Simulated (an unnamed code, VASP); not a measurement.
# SnGe7 (Ge0.894Sn0.106, diamond-type) in two plane-wave programs, part 2 of 3

Aim: how closely do two programs agree when they are given the same cell, functional and k mesh? The cell is invented: As first built, before any earlier steps moved the atoms or strained the cell (in the runner's words): 1x1x1 conventional cells of the Ge type (8 atoms: 7 Ge, 1 Sn); Ge/Sn share their sites, the best of 600 random draws by like-pair counts in two shells; start lattice by linear mixing of the end members' cells; atoms moved at random by 0.02 A. It may not be a known or stable phase. Of the first pair: The cell is taken from a series of runs on this material, whose earlier steps may have relaxed, scaled, displaced or heated it; both programs get it as it stands.

VASP 6.6.1 and the unnamed code.

So far: Starting point; VASP: relaxation of cell and atoms, LDA.

### Step 3. The unnamed code: relaxation of cell and atoms, LDA

Level of this step: the unnamed code beside VASP: Kohn-Sham DFT, plane waves, LDA (unnamed code).

The unnamed code runs on its default PAW (the set named soft_2) files.

The same cell, functional (in two slightly different forms), mesh and smearing now go to the unnamed code, which takes its cutoff from its data sets.

The input, input.yaml:

```yaml
crystal:
  lattice:
    - [5.74356, 0.0, 0.0]
    - [0.0, 5.74356, 0.0]
    - [0.0, 0.0, 5.74356]
  atoms:
    - { symbol: Ge, position: [0.00171, 0.99824, 0.50285] }
    - { symbol: Ge, position: [0.25286, 0.7485, 0.2522] }
    - { symbol: Ge, position: [0.25133, 0.25125, 0.74567] }
    - { symbol: Ge, position: [0.50445, 0.00227, 0.99993] }
    - { symbol: Ge, position: [0.75123, 0.75118, 0.74896] }
    - { symbol: Ge, position: [0.49798, 0.50035, 0.49794] }
    - { symbol: Ge, position: [0.74833, 0.24597, 0.24905] }
    - { symbol: Sn, position: [0.00351, 0.50075, 0.00017] }
kpoints:
  mp_grid: { grid: [3, 3, 3] }
hamiltonian:
  xc: lda
scf:
  occupations: { method: fermi_dirac, width: 0.01 }
output:
  forces: true
  stress: true
relax:
  f_tol: 0.02
  max_steps: 45
  cell: { stress_tol: 0.1 }
```

Command:

```bash
dft run input.yaml --threads 8 --pin off --max-ram 15360MiB --backend cpu --events-out ev --progress --plain --runs-dir out
```

Numbers of over 12 decimals in the logs are rounded to 6 here.

The log of the run:

```text
The last accepted step is kept in <dir> (removed where the run ends without a failure and the disk answers)
Engine: dft, aarch64-unknown-linux-gnu
Pseudopotentials: kind: paw
Pseudopotential: Ge, paw, valence charge 14, recommended cutoff 420 eV (normal), Ge.paw
Pseudopotential: Sn, paw, valence charge 14, recommended cutoff 420 eV (normal), Sn.paw
Functional definition: SPW92
  exchange = slater_x
  correlation = pw_c
Crystal: 8 atoms, lattice volume = 189.471 Å³
Basis set: ecut = 420 eV, 3743 PW (Γ)
Bands: 68, of which v1, the nominal top of the filled ones, is band 56 counted from 1 (55 counted from 0)
Symmetry: 1 space group operations
Space group: P1 (ITA 1), of the structure as read, at distance tolerance 5.7e-5 Å
k-points: 14 of 27 (time reversal used)
Non-local potential: Ge, projectors of the file, l = 0: 2, l = 1: 2, l = 2: 3, l = 3: 1
Non-local potential: Sn, projectors of the file, l = 0: 2, l = 1: 2, l = 2: 2, l = 3: 2
PAW form: soft (Blöchl's): semilocal exchange-correlation on the pseudo side does not see the compensation charge
PAW frozen core: Ge, regenerated for the run's functional, and the local potential with it (the file was generated under x = pbe(κ = 0.804, μ = 0.219515), c = pbe(β = 0.066725))
PAW frozen core: Sn, regenerated for the run's functional, and the local potential with it (the file was generated under x = pbe(κ = 0.804, μ = 0.219515), c = pbe(β = 0.066725))
PAW one-centre angular grid: Ge, 590 points (default); XC on 64 Gauss nodes
PAW one-centre angular grid: Sn, 590 points (default); XC on 64 Gauss nodes
Initial density: superposition of atomic densities (neutral atoms: chi_scale 0, normalization atom), corrected by the library's trained network
Initial wavefunctions: pseudopotential atomic-orbital guess
Functional: x = slater, c = lda
SCF iter   1: F=—  HF=-35388.914001 eV  |F-HF|=—  |Δ(HF+E_count)|=         —  Δρ=5.09e-3  dr2=2.12e-2  ethr=1.77e-3  ⟨swp⟩=6.4  Hψ=3609  notcnv=0  defer=11
preconditioner: auto → LDOS  [metal: Δε(μ)=0.010 eV  Ē_g=22.200 eV  σ=0.010 eV  W_gap=0.26  n_scr=56 (ndim 8)  ℏωp=28.5 eV  f_vac=0.072  D(μ)=3.46/eV (n_scr^D=18)  β→1.0]
SCF iter   2: F=—  HF=-35388.902856 eV  |F-HF|=—  |Δ(HF+E_count)|=   1.11e-2  Δρ=1.25e-3  dr2=2.03e-3  ethr=1.89e-5  ⟨swp⟩=4.0  Hψ=2092  notcnv=0  defer=50
SCF iter   3: F=—  HF=-35388.901729 eV  |F-HF|=—  |Δ(HF+E_count)|=   1.13e-3  Δρ=5.02e-4  dr2=3.44e-4  ethr=1.81e-6  ⟨swp⟩=3.0  Hψ=1832  notcnv=0  defer=50
SCF iter   4: F=—  HF=-35388.901509 eV  |F-HF|=—  |Δ(HF+E_count)|=   2.19e-4  Δρ=8.46e-5  dr2=1.06e-5  ethr=3.07e-7  ⟨swp⟩=2.0  Hψ=1768  notcnv=0  defer=50
SCF iter   5: F=—  HF=-35388.901510 eV  |F-HF|=—  |Δ(HF+E_count)|=   7.56e-7  Δρ=3.05e-5  dr2=1.05e-6  ethr=9.42e-9  ⟨swp⟩=2.0  Hψ=1687  notcnv=0  defer=50
SCF iter   6: F=-35388.901509 eV  HF=-35388.901509 eV  |F-HF|=2.90e-8  |Δ(HF+E_count)|=   1.03e-6  Δρ=4.16e-6  dr2=2.76e-8  ethr=8.93e-11  ⟨swp⟩=3.0  Hψ=3677  notcnv=0
SCF 1 converged in 6 iterations: F = -35388.901509 eV  dr2 = 2.76e-8
  greatest PAW one-centre occupation: 0.998 electrons in one spin orbital (limit 2), on the Ge atom at site 1 (counted from 0), in its partial waves of l = 2
relax step   1: F+E_penalty+E_count = -35388.90150903 eV  Δ(F+E_penalty+E_count) = +0.000e0 eV  max|allowed force component| = 9.814e-1 eV/Å  Δτ_max = 0.0000 Å  P = +0.401 GPa  Ω = 189.471 Å³  (6 SCF iters, dr2 threshold 1.00e-7 eV, accepted)
[... from here on, the SCF cycles and remarks between the steps are left out ...]
relax step   2: F+E_penalty+E_count = -35389.03368128 eV  Δ(F+E_penalty+E_count) = -1.322e-1 eV  max|allowed force component| = 3.677e-1 eV/Å  Δτ_max = 0.1260 Å  P = -0.683 GPa  Ω = 190.587 Å³  energy of the carried Pulay correction = -1.905e-4 eV  (6 SCF iters, dr2 threshold 8.00e-7 eV, accepted)
relax step   3: F+E_penalty+E_count = -35389.06752125 eV  Δ(F+E_penalty+E_count) = -3.384e-2 eV  max|allowed force component| = 1.328e-1 eV/Å  Δτ_max = 0.0525 Å  P = -0.729 GPa  Ω = 191.570 Å³  energy of the carried Pulay correction = -3.575e-4 eV  (6 SCF iters, dr2 threshold 8.00e-7 eV, accepted)
relax step   4: F+E_penalty+E_count = -35389.09141417 eV  Δ(F+E_penalty+E_count) = -2.389e-2 eV  max|allowed force component| = 5.848e-2 eV/Å  Δτ_max = 0.0299 Å  P = -0.359 GPa  Ω = 189.969 Å³  energy of the carried Pulay correction = -8.509e-5 eV  (6 SCF iters, dr2 threshold 8.00e-7 eV, accepted)
relax step   5: F+E_penalty+E_count = -35389.09360094 eV  Δ(F+E_penalty+E_count) = -2.187e-3 eV  max|allowed force component| = 1.529e-2 eV/Å  Δτ_max = 0.0038 Å  P = -0.003 GPa  Ω = 188.920 Å³  energy of the carried Pulay correction = +9.460e-5 eV  (4 SCF iters, dr2 threshold 7.75e-7 eV, accepted)
relax step   6: F+E_penalty+E_count = -35389.09370735 eV  Δ(F+E_penalty+E_count) = -1.064e-4 eV  max|allowed force component| = 7.495e-3 eV/Å  Δτ_max = 0.0017 Å  P = +0.004 GPa  Ω = 188.905 Å³  energy of the carried Pulay correction = +9.721e-5 eV  (6 SCF iters, accepted)
relax step   7: F+E_penalty+E_count = -35389.09374372 eV  Δ(F+E_penalty+E_count) = -3.637e-5 eV  max|allowed force component| = 5.258e-3 eV/Å  Δτ_max = 0.0014 Å  P = +0.002 GPa  Ω = 188.911 Å³  energy of the carried Pulay correction = +9.614e-5 eV  (6 SCF iters, accepted)
relax step   8: F+E_penalty+E_count = -35389.09376673 eV  Δ(F+E_penalty+E_count) = -2.301e-5 eV  max|allowed force component| = 4.764e-3 eV/Å  Δτ_max = 0.0017 Å  P = -0.002 GPa  Ω = 188.922 Å³  energy of the carried Pulay correction = +9.424e-5 eV  (6 SCF iters, accepted)
relax step   9: F+E_penalty+E_count = -35389.09364037 eV  Δ(F+E_penalty+E_count) = +1.264e-4 eV  max|allowed force component| = 4.753e-3 eV/Å  Δτ_max = 0.0000 Å  P = -0.002 GPa  Ω = 188.922 Å³  stress off target by 1.24e-2 GPa  SCF on the basis re-selected at this cell (its energy is not comparable with the rows above)  (4 SCF iters)
basis re-selected at this cell: Δ(F+E_penalty+E_count) = +1.264e-4 eV, ΔP = +0.000 GPa vs the last step (what re-selecting the basis moved, of the pressure what is left beyond the Pulay correction that the steps carried, after the strain that the cell walked since its last selection, with what the two solves' SCF thresholds leave and, on support functions, any second-order correction that the steps lacked; it is no m [...]
SCF converged after 4 iterations
Free energy (F): -35389.093640 eV
Harris-Foulkes:  -35389.093640 eV  (|F-HF|=8.73e-11)
Internal energy: -35389.093415 eV  (E = F + TS)
E sigma→0 (E₀):  -35389.093528 eV
Entropy (-TS):   -0.000225 eV (-0.028 meV/atom)
Fermi energy:    8.443526 eV
--- Per-component energies (eV) ---
  E_band       = -1189.600739
  E_kinetic    = 974.797183
  E_local      = -18488.428899  (includes V_loc(G=0)·N_el)
  E_nonlocal   = 2923.491581
  E_hartree    = 8266.873619
  E_xc         = -906.149356
  E_vxc        = -555.588919  (∫ρ·V_xc dr)
  E_paw        = -17586.148914  (= ΣΔE_a)
  E_vpaw       = -2577.622086  (= ΣTr[D̂ρ^β])
  E_aug_tail   = 0.002360  (compensation charges beyond the density's cutoff)
  E_ewald      = -10587.314171
  E_core_change = 13.783182  (= ΣΔE_core)
  E_smearing   = -0.000225  (= −TS)
  E_closure    = 0.000000  (closes the sum)
  Σ components = -35389.093640   (vs F -35389.093640, Δ=0.00e0)
--- Forces (eV/Å), atoms counted from 1 ---
  atom   1  Ge     0.00180885    -0.00314882     0.00006414
  atom   2  Ge    -0.00123901     0.00184726     0.00104958
  atom   3  Ge    -0.00293220     0.00475279     0.00114584
  atom   4  Ge     0.00234111    -0.00245344     0.00095122
  atom   5  Ge    -0.00365626     0.00416249    -0.00097341
  atom   6  Ge     0.00165500    -0.00411699    -0.00084163
  atom   7  Ge    -0.00167753     0.00335285    -0.00089073
  atom   8  Sn     0.00370337    -0.00440141    -0.00050958
  max |Σ_I F_I| component: 5.27e-6 eV/Å
--- Stress (GPa, compression-positive) ---
        0.003575      -0.007020       0.006225
       -0.007020      -0.006286      -0.006957
        0.006225      -0.006957      -0.002750
  P = ⅓ Tr σ = -0.0018 GPa (-0.018 kbar)
--- Relaxed structure (8 steps of the walk, 8 accepted, 1 SCFs on fresh bases) ---
  F+E_penalty+E_count = -35389.09364037 eV   max|allowed force component| = 4.753e-3 eV/Å   (the final SCF, on the basis selected at the relaxed cell)
  cell:  # Å, volume = 188.9218 Å³
    - [5.736856, 0.00899742, 0.00935667]
    - [0.00899742, 5.739528, -0.00847483]
    - [0.00935667, -0.00847483, 5.737665]
  atoms:
    - { symbol: Ge, position: [0.000275788, 1.000482, 0.500179] }
    - { symbol: Ge, position: [0.260200, 0.757960, 0.257648] }
    - { symbol: Ge, position: [0.261394, 0.239824, 0.739607] }
    - { symbol: Ge, position: [0.500847, 0.000453044, 1.000673] }
    - { symbol: Ge, position: [0.743419, 0.757865, 0.740832] }
    - { symbol: Ge, position: [0.500806, 0.501188, 0.500215] }
    - { symbol: Ge, position: [0.743158, 0.240896, 0.257835] }
    - { symbol: Sn, position: [0.0012994, 0.499842, -0.000219095] }
```

Elapsed: 16 s, on 8 threads of Arm Neoverse V2, shared host; peak memory 0.78 GiB.

### Step 4. Side by side

Known differences besides the potentials themselves: the cutoff is 420 eV in the unnamed code and 500 eV in VASP; VASP's log shows a relativistic correction to its local exchange, the unnamed code's none; the unnamed code adds a Pulay correction to the stress that steers its cell, VASP none. Total energies have different zeros and are not compared.

The two programs side by side:

| quantity | unnamed code | VASP | difference |
| --- | --- | --- | --- |
| volume (Å³) | 188.92 | 188.96 | -0.02 % |
| edge a after relaxation, in the typed setting (Å) | 5.737 | 5.739 | -0.04 % |
| edge b after relaxation, in the typed setting (Å) | 5.739 | 5.738 | +0.03 % |

### Step 5. The unnamed code: relaxation of cell and atoms, PBE

The relaxed volume is the usual yardstick between codes: in a stiff, nearly cubic crystal its relative difference is about their pressure difference at one cell divided by the bulk modulus.

The two relaxations start from unlike cells of this crystal, so only their ends are compared.

Edit input.yaml of step 3 so:

```diff
@@ -17,3 +17,3 @@
 hamiltonian:
-  xc: lda
+  xc: pbe
 scf:
```

The log of the run:

```text
[...]
Crystal: 8 atoms, lattice volume = 189.471 Å³
Basis set: ecut = 420 eV, 3743 PW (Γ), exchange–correlation on 80×80×80 points (8 copies of the dense FFT grid, shifted against one another)
Bands: 68, of which v1, the nominal top of the filled ones, is band 56 counted from 1 (55 counted from 0)
Symmetry: 1 space group operations
[...]
k-points: 14 of 27 (time reversal used)
[...]
- { symbol: Ge, position: [0.259419, 0.756994, 0.256610] }
    - { symbol: Ge, position: [0.260870, 0.239770, 0.739467] }
    - { symbol: Ge, position: [0.501154, 0.000852599, 1.001565] }
    - { symbol: Ge, position: [0.743033, 0.757495, 0.740376] }
    - { symbol: Ge, position: [0.501130, 0.501459, 0.500831] }
    - { symbol: Ge, position: [0.743141, 0.240838, 0.257008] }
    - { symbol: Sn, position: [0.00156124, 0.500217, 8.10445887372334e-5] }
[key lines of the parts left out:]
SCF converged after 9 iterations
Free energy (F): -36088.675233 eV
Fermi energy:    7.708878 eV
P = ⅓ Tr σ = 0.0065 GPa (0.065 kbar)
```

Wall time 22 s (8 threads of Arm Neoverse V2, shared host); peak memory 0.84 GiB.

### Step 6. VASP: relaxation of cell and atoms, PBE

Its own start cell and the same functional, mesh and smearing now go to VASP, with its own data sets.

The input, INCAR:

```
SYSTEM = SnGe7
PREC = Accurate
ENCUT = 500
EDIFF = 1E-07
NELM = 120
ISMEAR = -1
SIGMA = 0.01
LREAL = .FALSE.
ALGO = Normal
GGA = PE
NBANDS = 69
LORBIT = 11
LWAVE = .FALSE.
LCHARG = .FALSE.
ISIF = 3
IBRION = 2
NSW = 80
EDIFFG = -0.005
LASPH = .TRUE.
GGA_COMPAT = .FALSE.
NELMIN = 4
KPAR = 4
```

The input, POSCAR:

```
SnGe7
1.0
    5.8834939309      0.0239440532      0.0099773333
    0.0239706541      5.8901048702     -0.0168407295
    0.0100807453     -0.0169172664      5.8712019982
Ge Sn
7 1
Direct
    0.0003064728      0.0001518939      0.5009323183
    0.2603737168      0.7580298874      0.2567482703
    0.2610890354      0.2405878498      0.7395154745
    0.5006113727      0.0002092801      0.0013490520
    0.7436085467      0.7580830588      0.7401482798
    0.5005805571      0.5002758860      0.5008530740
    0.7438572368      0.2413615498      0.2566774523
    0.0009632098      0.4998137116      0.0005307046
```

The input, KPOINTS:

```
Automatic mesh
0
Gamma
3 3 3
0 0 0
```

The projector-augmented-wave data sets are Ge_d and Sn_d (PBE family, release 64).

Command:

```bash
mpirun -np 4 vasp_std
```

The log of the run:

```text
[banner, memory and clock lines left out]
running    4 mpi-ranks, on    1 nodes
[...]
LDA part: xc-table for (Slater+PW92), standard interpolation
 POSCAR, INCAR and KPOINTS ok, starting setup
[...]
entering main loop
       N       E                     dE             d eps       ncg     rms          rms(c)
DAV:   1     0.137969695808E+04    0.13797E+04   -0.50775E+04  2291   0.409E+03
DAV:   2     0.264694332241E+03   -0.11150E+04   -0.10737E+04  1932   0.108E+03
DAV:   3    -0.735787036645E+01   -0.27205E+03   -0.26221E+03  1994   0.270E+02
DAV:   4    -0.343610538456E+02   -0.27003E+02   -0.26335E+02  2224   0.926E+01
[...]
DAV:  14    -0.350490305384E+02   -0.12998E-05   -0.76222E-06  3200   0.339E-02    0.119E-03
DAV:  15    -0.350490308595E+02   -0.32105E-06   -0.14204E-06  1936   0.109E-02    0.580E-04
DAV:  16    -0.350490308903E+02   -0.30788E-07   -0.50616E-08  1176   0.113E-02
   1 F= -.35049031E+02 E0= -.35048389E+02  d E =-.350490E+02
[...]
N       E                     dE             d eps       ncg     rms          rms(c)
DAV:   1    -0.350529205135E+02   -0.38897E-02   -0.58739E-02  2512   0.254E+00    0.361E-01
DAV:   2    -0.350500785109E+02    0.28420E-02   -0.46626E-03  2440   0.695E-01    0.181E-01
DAV:   3    -0.350491774067E+02    0.90110E-03   -0.19003E-03  2440   0.408E-01    0.423E-02
DAV:   4    -0.350491105657E+02    0.66841E-04   -0.17932E-04  2392   0.225E-01    0.179E-02
DAV:   5    -0.350491052142E+02    0.53515E-05   -0.50086E-05  2384   0.205E-01    0.753E-03
DAV:   6    -0.350491058217E+02   -0.60755E-06   -0.12622E-05  2088   0.766E-02    0.399E-03
DAV:   7    -0.350491058378E+02   -0.16043E-07   -0.45498E-06  2440   0.259E-02    0.158E-03
DAV:   8    -0.350491057329E+02    0.10487E-06   -0.68848E-07  1744   0.189E-02    0.682E-04
DAV:   9    -0.350491057193E+02    0.13566E-07   -0.98747E-08  1192   0.692E-03
   2 F= -.35049106E+02 E0= -.35048471E+02  d E =-.748291E-04
 trial-energy change:   -0.000075  1 .order   -0.000084   -0.000180    0.000012
 step:   0.9145(harm=  0.9370)  dis= 0.00013  next Energy=   -35.049106 (dE=-0.754E-04)
 reached required accuracy - stopping structural energy minimisation
```

Parts of OUTCAR (step 6):

```text
  Total       -0.0130000     -0.0062907     -0.0066999      0.0022465     -0.0078257      0.0052433
  in kB       -0.1021897     -0.0494497     -0.0526665      0.0176589     -0.0615162      0.0412167
  external PRESSURE =      -0.0681020 kB  Pullay stress =       0.0000000 kB

 POSITION                                       TOTAL-FORCE (eV/Angst)
 -----------------------------------------------------------------------------------
      0.00676     -0.00777      2.94288        -0.002238     -0.000430      0.001053
      1.55362      4.46927      1.49788         0.000027     -0.000216     -0.000995
      1.55035      1.41132      4.34306         0.001108      0.000451     -0.000420
      2.94695      0.01328      0.01298        -0.001644     -0.000718      0.002211
      4.40333      4.47289      4.34274         0.001880      0.000330      0.000439
      2.96393      2.95179      2.93883        -0.001615     -0.000801      0.001297
      4.38751      1.43613      1.51121         0.002937      0.002857     -0.002108
      0.01779      2.94569     -0.00566        -0.000456     -0.001473     -0.001478
 -----------------------------------------------------------------------------------
    total drift:                               -0.000793      0.000296     -0.000733

  FREE ENERGIE OF THE ION-ELECTRON SYSTEM (eV)
  ---------------------------------------------------
  free  energy   TOTEN  =       -35.0491057193 eV

  energy  without entropy=      -35.0478371646  energy(sigma->0) =      -35.04847144

[... 2 parts as in an earlier step ...]

[... 2 further parts left out ...]
[key lines of the parts left out:]
E-fermi :   4.5763
```

### Step 7. Differences

Both answers:

| quantity | unnamed code | VASP | difference |
| --- | --- | --- | --- |
| volume (Å³) | 204.09 | 203.82 | +0.13 % |
| edge a after relaxation, in the typed setting (Å) | 5.897 | 5.887 | +0.17 % |
| edge b after relaxation, in the typed setting (Å) | 5.886 | 5.894 | -0.14 % |
| edge c after relaxation, in the typed setting (Å) | 5.881 | 5.875 | +0.10 % |

Found at a tolerance of 0.01 Å, the end structures differ in symmetry: Cm in the unnamed code, P1 in VASP; the atoms lie within 0.05 Å of each other, which can come from where the walks stopped or from unlike electronic states.

(Continued in part 3 of 3.)

[Lines on the potential files, build, host, timing and source positions are cut from VASP's logs without a mark.]

[Logs are printed without paths, hosts, clocks, repeated set-up lines and the standing remarks that a program may print on its own settings, such as how far it seeks lower states.]

[Hosts, paths, dates, database ids (printed as entryN), source tags and the programs' standing remarks are cut or masked in the printed files.]

[VASP runs that did not converge can be left out without a line of their own.]
